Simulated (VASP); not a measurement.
# MnSe (Fm-3m) in VASP: a series of runs

Runs on MnSe. Level: PBEsol+U. Tasks: single point.

Program: VASP 6.6.1. These are calculated values, not measurements. Logs are shortened: lines on timing, memory, paths and dates and some standing lists are left out, and cuts for length are marked.

### Step 1. The cell of the first run

It takes space group Fm-3m (No. 225, cubic). Conventional cell: a = 5.460 Å, b = 5.460 Å, c = 5.460 Å, α = 90.00°, β = 90.00°, γ = 90.00°. Within 3.6 Å of Mn (site symmetry m-3m) lie 6 Se at 2.73 Å. Within 3.6 Å of Se (site symmetry m-3m) lie 6 Mn at 2.73 Å.

### Step 2. Single point, PBEsol+U, collinear spin, ferromagnetic start

INCAR

```
PREC = Accurate
ENCUT = 520
EDIFF = 1E-6
ISMEAR = -1
SIGMA = 0.03
LREAL = F
LASPH = T
NELM = 150
ALGO = Normal
ISIF = 2
LWAVE = F
LCHARG = F
ISPIN = 2
MAGMOM = 4.5 4.5 0 0
LORBIT = 11
LMAXMIX = 4
LDAU = T
LDAUTYPE = 2
LDAUL = 2 -1
LDAUU = 3.9 0
LDAUJ = 0 0
LDAUPRINT = 1
GGA = PS
NBANDS = 31
ISYM = 0
```

KPOINTS

```
regular mesh
0
Gamma
  4 6 7
```

POSCAR

```
MnSe
1.0
   -2.7300000000     -2.7300000000     -5.4600000000
    2.7300000000     -2.7300000000      0.0000000000
   -2.7300000000     -2.7300000000      0.0000000000
Mn Se
2 2
Direct
    0.0000000000      0.0000000000      0.0000000000
    0.5000000000      0.5000000000      0.0000000000
    0.0000000000      0.5000000000      0.5000000000
    0.5000000000      0.0000000000      0.5000000000
```

Potentials or basis: VASP PAW PBE potentials, release 64 (Mn_pv, Se).

The run is started by

```console
$ cat potpaw_PBE.64/Mn_pv/POTCAR potpaw_PBE.64/Se/POTCAR > POTCAR
$ mpirun -np 1 vasp_std > vasp.out
```

OUTCAR:

```text
PREC = Accurate
   ENCUT = 520
   EDIFF = 1E-6
   ISMEAR = -1
   LREAL = F
   LASPH = T
   NELM = 150
   ISIF = 2
   ISPIN = 2
   LORBIT = 11
   GGA = PS
   ISYM = 0

 ion  position               nearest neighbor table
   1  0.000  0.000  0.000-   3 2.73   3 2.73   4 2.73   3 2.73   3 2.73   4 2.73
   2  0.500  0.500  0.000-   4 2.73   3 2.73   4 2.73   4 2.73   4 2.73   3 2.73
   3  0.000  0.500  0.500-   1 2.73   1 2.73   2 2.73   1 2.73   1 2.73   2 2.73
   4  0.500  0.000  0.500-   2 2.73   1 2.73   2 2.73   2 2.73   2 2.73   1 2.73

IMPORTANT INFORMATION: All symmetrisations will be switched off!
NOSYMM: (Re-)initialisation of all symmetry stuff for point group C_1.

----------------------------------------------------------------------------------------

                                     Primitive cell

  volume of cell :      81.3857

  direct lattice vectors                    reciprocal lattice vectors
    -2.730000000 -2.730000000 -5.460000000     0.000000000  0.000000000 -0.183150183
     2.730000000 -2.730000000  0.000000000     0.183150183 -0.183150183  0.000000000
    -2.730000000 -2.730000000  0.000000000    -0.183150183 -0.183150183  0.183150183

  length of vectors
     6.687106998  3.860803025  3.860803025     0.183150183  0.259013473  0.317225423

  position of ions in fractional coordinates (direct lattice)
     0.000000000  0.000000000  0.000000000
     0.500000000  0.500000000  0.000000000
     0.000000000  0.500000000  0.500000000
     0.500000000  0.000000000  0.500000000

  ion indices of the primitive-cell ions
   primitive index   ion index
                 1           1
                 2           2
                 3           3
                 4           4

----------------------------------------------------------------------------------------

 KPOINTS: regular mesh

Automatic generation of k-mesh.
 Grid dimensions read from file:
 generate k-points for:    4    6    7

 Generating k-lattice:

  Cartesian coordinates                     Fractional coordinates (reciprocal lattice)
[... 184 lines left out ...]
  o =  0.0756  v =  0.0000  0.0000  0.0000  0.0000  0.0000 -0.0005  0.0001 -1.0000  0.0001 -0.0000      0.0000  0.0000  0.0000  0.0000  0.0000  0.0000  0.0000  0.0000  0.0000  0.0000
  o =  0.0757  v =  0.0000  0.0000  0.0000  0.0000  0.0000  0.0000 -0.0000 -0.0000  0.0000  1.0000      0.0000  0.0000  0.0000  0.0000  0.0000  0.0000  0.0000  0.0000  0.0000  0.0000
  o =  0.9325  v =  1.0000  0.0026 -0.0002  0.0027  0.0000  0.0000  0.0000  0.0000  0.0000  0.0000      0.0000  0.0000  0.0000  0.0000  0.0000  0.0000  0.0000  0.0000  0.0000  0.0000
  o =  0.9326  v =  0.0038 -0.7073 -0.0001 -0.7069  0.0000  0.0000  0.0000  0.0000  0.0000  0.0000      0.0000  0.0000  0.0000  0.0000  0.0000  0.0000  0.0000  0.0000  0.0000  0.0000
  o =  0.9326  v = -0.0000 -0.7069 -0.0000  0.7073  0.0000  0.0000  0.0000  0.0000  0.0000  0.0000      0.0000  0.0000  0.0000  0.0000  0.0000  0.0000  0.0000  0.0000  0.0000  0.0000
  o =  0.9510  v =  0.0002 -0.0001  1.0000 -0.0001  0.0001  0.0000  0.0000  0.0000  0.0000  0.0000      0.0000  0.0000  0.0000  0.0000  0.0000  0.0000  0.0000  0.0000  0.0000  0.0000
  o =  0.9512  v = -0.0000  0.0000 -0.0001  0.0000  1.0000  0.0000  0.0000  0.0000  0.0000  0.0000      0.0000  0.0000  0.0000  0.0000  0.0000  0.0000  0.0000  0.0000  0.0000  0.0000

 number of electron      38.0000002 magnetization      10.0001454

 Free energy of the ion-electron system (eV)
  ---------------------------------------------------
  ext. energy  EPLUGINS =         0.00000000
  ---------------------------------------------------
  free energy    TOTEN  =       -25.69601212 eV

  energy without entropy =      -25.69594071  energy(sigma->0) =      -25.69597642

 E-fermi :   5.4632     XC(G=0): -10.4344

 val. band max:        5.2981409006   @ k =   0.5000   0.5000   0.0000
 cond. band min:       5.5627919738   @ k =   0.0000   0.0000   0.0000
 fundamental gap:      0.2646510732
 Fermi energy:         5.4631923345

 spin component 1

 k-point     1 :       0.0000    0.0000    0.0000
  band No.  band energies     occupation
      1     -45.5418      1.00000
      2     -45.5397      1.00000
      3     -45.5393      1.00000
      4     -45.5381      1.00000
      5     -45.5380      1.00000
      6     -45.5377      1.00000
[... 1625 lines left out ...]
     30      13.7337      0.00000
     31      13.9941      0.00000

 [... further k-points ...]

------------------------ aborting loop because EDIFF is reached ----------------------------------------

  FORCE on cell =-STRESS in cart. coord.  units (eV):
  Direction    XX          YY          ZZ          XY          YZ          ZX
  --------------------------------------------------------------------------------------
  -------------------------------------------------------------------------------------
  Total        0.0855539      0.0855539      0.0529081     -0.0056645      0.0003743      0.0003744
  in kB        1.6842346      1.6842340      1.0415617     -0.1115125      0.0073689      0.0073697
  external PRESSURE =       1.4700101 kB  Pullay stress =       0.0000000 kB

 VOLUME and BASIS-vectors are now :
 -----------------------------------------------------------------------------
  energy-cutoff  :      520.00
  volume of cell :       81.39
      direct lattice vectors                 reciprocal lattice vectors
    -2.730000000 -2.730000000 -5.460000000     0.000000000  0.000000000 -0.183150183
     2.730000000 -2.730000000  0.000000000     0.183150183 -0.183150183  0.000000000
    -2.730000000 -2.730000000  0.000000000    -0.183150183 -0.183150183  0.183150183

 POSITION                                       TOTAL-FORCE (eV/Angst)
 -----------------------------------------------------------------------------------
      0.00000      0.00000      0.00000         0.000000     -0.000000     -0.000000
      0.00000     -2.73000     -2.73000        -0.000000      0.000000      0.000001
      0.00000     -2.73000      0.00000         0.000000     -0.000000      0.000001
     -2.73000     -2.73000     -2.73000        -0.000000      0.000000     -0.000001
 -----------------------------------------------------------------------------------
    total drift:                               -0.000000     -0.000000      0.000001

  FREE ENERGIE OF THE ION-ELECTRON SYSTEM (eV)
  ---------------------------------------------------
  free  energy   TOTEN  =       -25.6960121232 eV

  energy  without entropy=      -25.6959407130  energy(sigma->0) =      -25.69597642

 total charge

# of ion       s       p       d       tot
------------------------------------------
    1        0.226   6.164   4.877  11.267
    2        0.226   6.164   4.877  11.267
    3        1.442   2.444   0.023   3.909
    4        1.442   2.444   0.023   3.909
--------------------------------------------------
tot          3.337  17.215   9.800  30.352

 magnetization (x)

# of ion       s       p       d       tot
------------------------------------------
    1        0.052   0.040   4.496   4.588
    2        0.052   0.040   4.496   4.588
    3        0.018   0.047   0.012   0.077
    4        0.018   0.047   0.012   0.077
--------------------------------------------------
tot          0.139   0.174   9.016   9.330
```

OSZICAR:

```text
N       E                     dE             d eps       ncg     rms          rms(c)
DAV:   1     0.371415794973E+03    0.37142E+03   -0.20173E+04 11264   0.126E+03
DAV:   2    -0.348001200757E+00   -0.37176E+03   -0.35145E+03 10960   0.368E+02
DAV:   3    -0.243632075462E+02   -0.24015E+02   -0.23492E+02 12671   0.994E+01
DAV:   4    -0.248354634421E+02   -0.47226E+00   -0.47167E+00 11511   0.137E+01
DAV:   5    -0.248408883634E+02   -0.54249E-02   -0.54229E-02 12623   0.169E+00    0.126E+01
DAV:   6    -0.249265706198E+02   -0.85682E-01   -0.11114E+01 11452   0.334E+01    0.140E+01
DAV:   7    -0.256858228102E+02   -0.75925E+00   -0.14345E+00 11591   0.800E+00    0.789E+00
DAV:   8    -0.256766133739E+02    0.92094E-02   -0.13460E-01 12128   0.296E+00    0.446E+00
DAV:   9    -0.256925784880E+02   -0.15965E-01   -0.30120E-02 11827   0.167E+00    0.432E-01
DAV:  10    -0.256958956524E+02   -0.33172E-02   -0.73049E-03 12210   0.864E-01    0.220E-01
DAV:  11    -0.256959371957E+02   -0.41543E-04   -0.56658E-04 12121   0.160E-01    0.928E-02
DAV:  12    -0.256960001746E+02   -0.62979E-04   -0.75720E-05 11731   0.736E-02    0.485E-02
DAV:  13    -0.256960141000E+02   -0.13925E-04   -0.38227E-05 11759   0.278E-02    0.218E-02
DAV:  14    -0.256960126915E+02    0.14084E-05   -0.42355E-06 11576   0.130E-02    0.935E-03
DAV:  15    -0.256960121232E+02    0.56834E-06   -0.14670E-06  8637   0.586E-03
   1 F= -.25696012E+02 E0= -.25695976E+02  d E =-.714102E-04  mag=    10.0000
```

stdout:

```text
POSCAR found type information on POSCAR MnSe
 POSCAR found :  2 types and       4 ions
 scaLAPACK will be used
 -----------------------------------------------------------------------------
|                                                                             |
|                                                                             |
|     You enforced a specific xc type in the INCAR file but a different       |
[... 22 lines left out ...]
 -----------------------------------------------------------------------------

 POSCAR, INCAR and KPOINTS ok, starting setup
 FFT: planning ... GRIDC
 FFT: planning ... GRID_SOFT
 FFT: planning ... GRID
 WAVECAR not read
 entering main loop
```

Wall time 5.8 min (1 thread of Intel Xeon Platinum 8488C (Sapphire Rapids), shared host); peak memory 0.45 GiB.

Results:

```yaml
Free_energy: -25.6960 eV
Pressure: 0.1 GPa
Band_gap_on_the_k_mesh: 0.26 eV
Net_moment: 10.00 μB per cell
Site_moments: Mn +4.59; Se +0.08 μB
Valence_electrons_inside_the_program's_atomic_spheres: Mn 11.27; Se 3.91
```

Eigenvalues of the final occupation matrices:
```tsv
site	spin	trace	eigenvalues
site 1 d	1	4.70	0.93 0.93 0.93 0.95 0.95
site 1 d	2	0.19	0.01 0.01 0.01 0.08 0.08
site 2 d	1	4.70	0.93 0.93 0.93 0.95 0.95
site 2 d	2	0.19	0.01 0.01 0.01 0.08 0.08
```

Caveat: the PAW data sets were made with another functional, which shifts forces and pressure a little; an odd mesh through Γ misses points on the zone boundary, where band edges can lie; only a ferromagnetic start was run, and an antiferromagnetic order may lie lower in energy. The state reached can hang on the start; a lower one may exist.

### Step 3. Single point, PBEsol+U, collinear spin, antiferromagnetic start

INCAR

```
SYSTEM = MnSe
PREC = Accurate ; ENCUT = 520
EDIFF = 1E-6 ; ISMEAR = -1
SIGMA = 0.03 ; LREAL = .FALSE.
LASPH = .TRUE. ; NELM = 150
ALGO = Normal ; ISIF = 2
LWAVE = .FALSE. ; LCHARG = .TRUE.
ISPIN = 2 ; MAGMOM = 2.25 -2.25 0 0
LORBIT = 11 ; LMAXMIX = 4
LDAU = .TRUE. ; LDAUTYPE = 2
LDAUL = 2 -1 ; LDAUU = 3.9 0
LDAUJ = 0 0 ; LDAUPRINT = 1
GGA = PS ; LELF = .TRUE.
LVHAR = .TRUE. ; NBANDS = 31
ISYM = 0
```

KPOINTS

```
Automatic mesh
0
G
  4 6 7
  0 0 0
```

POSCAR is that of step 2.

Potentials or basis: VASP PAW PBE potentials, release 64 (Mn_pv, Se).

The run is started by

```console
$ cat potpaw_PBE.64/Mn_pv/POTCAR potpaw_PBE.64/Se/POTCAR > POTCAR
$ mpirun -np 1 vasp_std > vasp.out
```

OUTCAR:

```text
SYSTEM = MnSe
   PREC = Accurate
   ENCUT = 520
   EDIFF = 1E-6
   ISMEAR = -1
   LREAL = .FALSE.
   LASPH = .TRUE.
   NELM = 150
   ISIF = 2
   ISPIN = 2
   LORBIT = 11
   GGA = PS
   ISYM = 0

 ion  position               nearest neighbor table
   1  0.000  0.000  0.000-   3 2.73   3 2.73   4 2.73   3 2.73   3 2.73   4 2.73
   2  0.500  0.500  0.000-   4 2.73   3 2.73   4 2.73   4 2.73   4 2.73   3 2.73
   3  0.000  0.500  0.500-   1 2.73   1 2.73   2 2.73   1 2.73   1 2.73   2 2.73
   4  0.500  0.000  0.500-   2 2.73   1 2.73   2 2.73   2 2.73   2 2.73   1 2.73

IMPORTANT INFORMATION: All symmetrisations will be switched off!
NOSYMM: (Re-)initialisation of all symmetry stuff for point group C_1.

----------------------------------------------------------------------------------------

                                     Primitive cell

[... 1903 lines left out ...]
 -----------------------------------------------------------------------------------
      0.00000      0.00000      0.00000         0.000000     -0.000000      0.000000
      0.00000     -2.73000     -2.73000         0.000000     -0.000000      0.000000
      0.00000     -2.73000      0.00000        -0.000000      0.000000     -0.000000
     -2.73000     -2.73000     -2.73000        -0.000000      0.000000     -0.000000
 -----------------------------------------------------------------------------------
    total drift:                                0.000001     -0.000001      0.000000

  FREE ENERGIE OF THE ION-ELECTRON SYSTEM (eV)
  ---------------------------------------------------
  free  energy   TOTEN  =       -25.7147629124 eV

  energy  without entropy=      -25.7147619586  energy(sigma->0) =      -25.71476244

 total charge

# of ion       s       p       d       tot
------------------------------------------
    1        0.226   6.162   4.880  11.268
    2        0.226   6.162   4.880  11.268
    3        1.442   2.442   0.023   3.907
    4        1.442   2.442   0.023   3.907
--------------------------------------------------
tot          3.335  17.209   9.805  30.350

 magnetization (x)

# of ion       s       p       d       tot
------------------------------------------
    1        0.042   0.036   4.484   4.562
    2       -0.042  -0.036  -4.484  -4.562
    3        0.006   0.014   0.004   0.024
    4       -0.006  -0.014  -0.004  -0.024
--------------------------------------------------
tot         -0.000  -0.000  -0.000  -0.000
```

OSZICAR:

```text
N       E                     dE             d eps       ncg     rms          rms(c)
DAV:   1     0.370580598822E+03    0.37058E+03   -0.20334E+04 11256   0.127E+03
DAV:   2     0.342515898122E+01   -0.36716E+03   -0.35064E+03 10930   0.365E+02
DAV:   3    -0.204414625690E+02   -0.23867E+02   -0.23344E+02 12632   0.996E+01
DAV:   4    -0.209176623511E+02   -0.47620E+00   -0.47547E+00 11506   0.139E+01
DAV:   5    -0.209230665720E+02   -0.54042E-02   -0.54032E-02 12733   0.171E+00    0.211E+01
DAV:   6    -0.252641733688E+02   -0.43411E+01   -0.27901E+01 11154   0.473E+01    0.220E+01
DAV:   7    -0.256577704453E+02   -0.39360E+00   -0.27948E+00 11672   0.146E+01    0.982E+00
DAV:   8    -0.257079592931E+02   -0.50189E-01   -0.37148E-01 12962   0.508E+00    0.514E+00
DAV:   9    -0.257117919234E+02   -0.38326E-02   -0.10715E-01 12631   0.221E+00    0.144E+00
DAV:  10    -0.257140471326E+02   -0.22552E-02   -0.18160E-02 11761   0.112E+00    0.319E-01
DAV:  11    -0.257146276410E+02   -0.58051E-03   -0.23697E-03 12246   0.369E-01    0.117E-01
DAV:  12    -0.257147243735E+02   -0.96733E-04   -0.25162E-04 12459   0.163E-01    0.447E-02
DAV:  13    -0.257147596485E+02   -0.35275E-04   -0.99570E-05 11646   0.675E-02    0.365E-02
DAV:  14    -0.257147629981E+02   -0.33496E-05   -0.34579E-06 10767   0.128E-02    0.188E-02
DAV:  15    -0.257147629124E+02    0.85700E-07   -0.24425E-06 10106   0.873E-03
   1 F= -.25714763E+02 E0= -.25714762E+02  d E =-.953761E-06  mag=    -0.0000
```

stdout:

```text
POSCAR found type information on POSCAR MnSe
 POSCAR found :  2 types and       4 ions
 scaLAPACK will be used
 -----------------------------------------------------------------------------
|                                                                             |
|                                                                             |
|     You enforced a specific xc type in the INCAR file but a different       |
[... 22 lines left out ...]
 -----------------------------------------------------------------------------

 POSCAR, INCAR and KPOINTS ok, starting setup
 FFT: planning ... GRIDC
 FFT: planning ... GRID_SOFT
 FFT: planning ... GRID
 WAVECAR not read
 entering main loop
```

Wall time 5.8 min (1 thread of Intel Xeon Platinum 8488C (Sapphire Rapids), shared host); peak memory 0.45 GiB.

Results:

| Property | Result |
| --- | --- |
| Free energy | -25.7148 eV |
| Pressure | -0.2 GPa |
| Band gap on the k mesh | 0.57 eV |
| Net moment | 0.00 μB per cell |
| Site moments | Mn +4.56, -4.56; Se +0.02, -0.02 μB |
| Valence electrons inside the program's atomic spheres | Mn 11.27; Se 3.91 |

Stress tensor (GPa, compression positive):
```
-0.30 -0.01  0.00
-0.01 -0.30  0.00
 0.00  0.00 -0.14
```

Levels at points of the mesh, in eV from the valence-band top:
Spin up:
```tsv
k point	band 15	band 16	band 17	band 18	band 19	band 20	band 21	band 22	band 23	band 24
(0.00, 0.00, 0.00)	-2.71	-2.71	-0.98	-0.98	-0.97	0.66	1.10	2.04	2.10	2.48
(0.50, 0.00, 0.00)	-2.60	-2.15	-2.15	-1.65	-1.65	1.13	2.09	2.38	2.99	2.99
(0.00, 0.50, 0.00)	-3.63	-3.55	-2.55	-2.31	-0.10	2.38	2.61	2.89	2.92	4.12
(0.50, 0.50, 0.00)	-4.18	-2.24	-2.07	-0.20	0.00	2.79	2.94	2.94	2.95	3.13
```
Spin down:
| k point | band 15 | band 16 | band 17 | band 18 | band 19 | band 20 | band 21 | band 22 | band 23 | band 24 |
| --- | --- | --- | --- | --- | --- | --- | --- | --- | --- | --- |
| (0.00, 0.00, 0.00) | -2.71 | -2.71 | -0.98 | -0.98 | -0.97 | 0.66 | 1.10 | 2.04 | 2.10 | 2.48 |
| (0.50, 0.00, 0.00) | -2.60 | -2.15 | -2.15 | -1.65 | -1.65 | 1.13 | 2.09 | 2.38 | 2.99 | 2.99 |
| (0.00, 0.50, 0.00) | -3.63 | -3.55 | -2.55 | -2.31 | -0.10 | 2.38 | 2.61 | 2.89 | 2.92 | 4.12 |
| (0.50, 0.50, 0.00) | -4.18 | -2.24 | -2.07 | -0.20 | 0.00 | 2.79 | 2.94 | 2.94 | 2.95 | 3.13 |

Eigenvalues of the final occupation matrices:
```tsv
site	spin	trace	eigenvalues
site 1 d	1	4.69	0.93 0.93 0.93 0.95 0.95
site 1 d	2	0.20	0.01 0.02 0.02 0.08 0.08
site 2 d	1	0.20	0.01 0.02 0.02 0.08 0.08
site 2 d	2	4.69	0.93 0.93 0.93 0.95 0.95
```

Caveat: the PAW data sets were made with another functional, which shifts forces and pressure a little; an odd mesh through Γ misses points on the zone boundary, where band edges can lie.
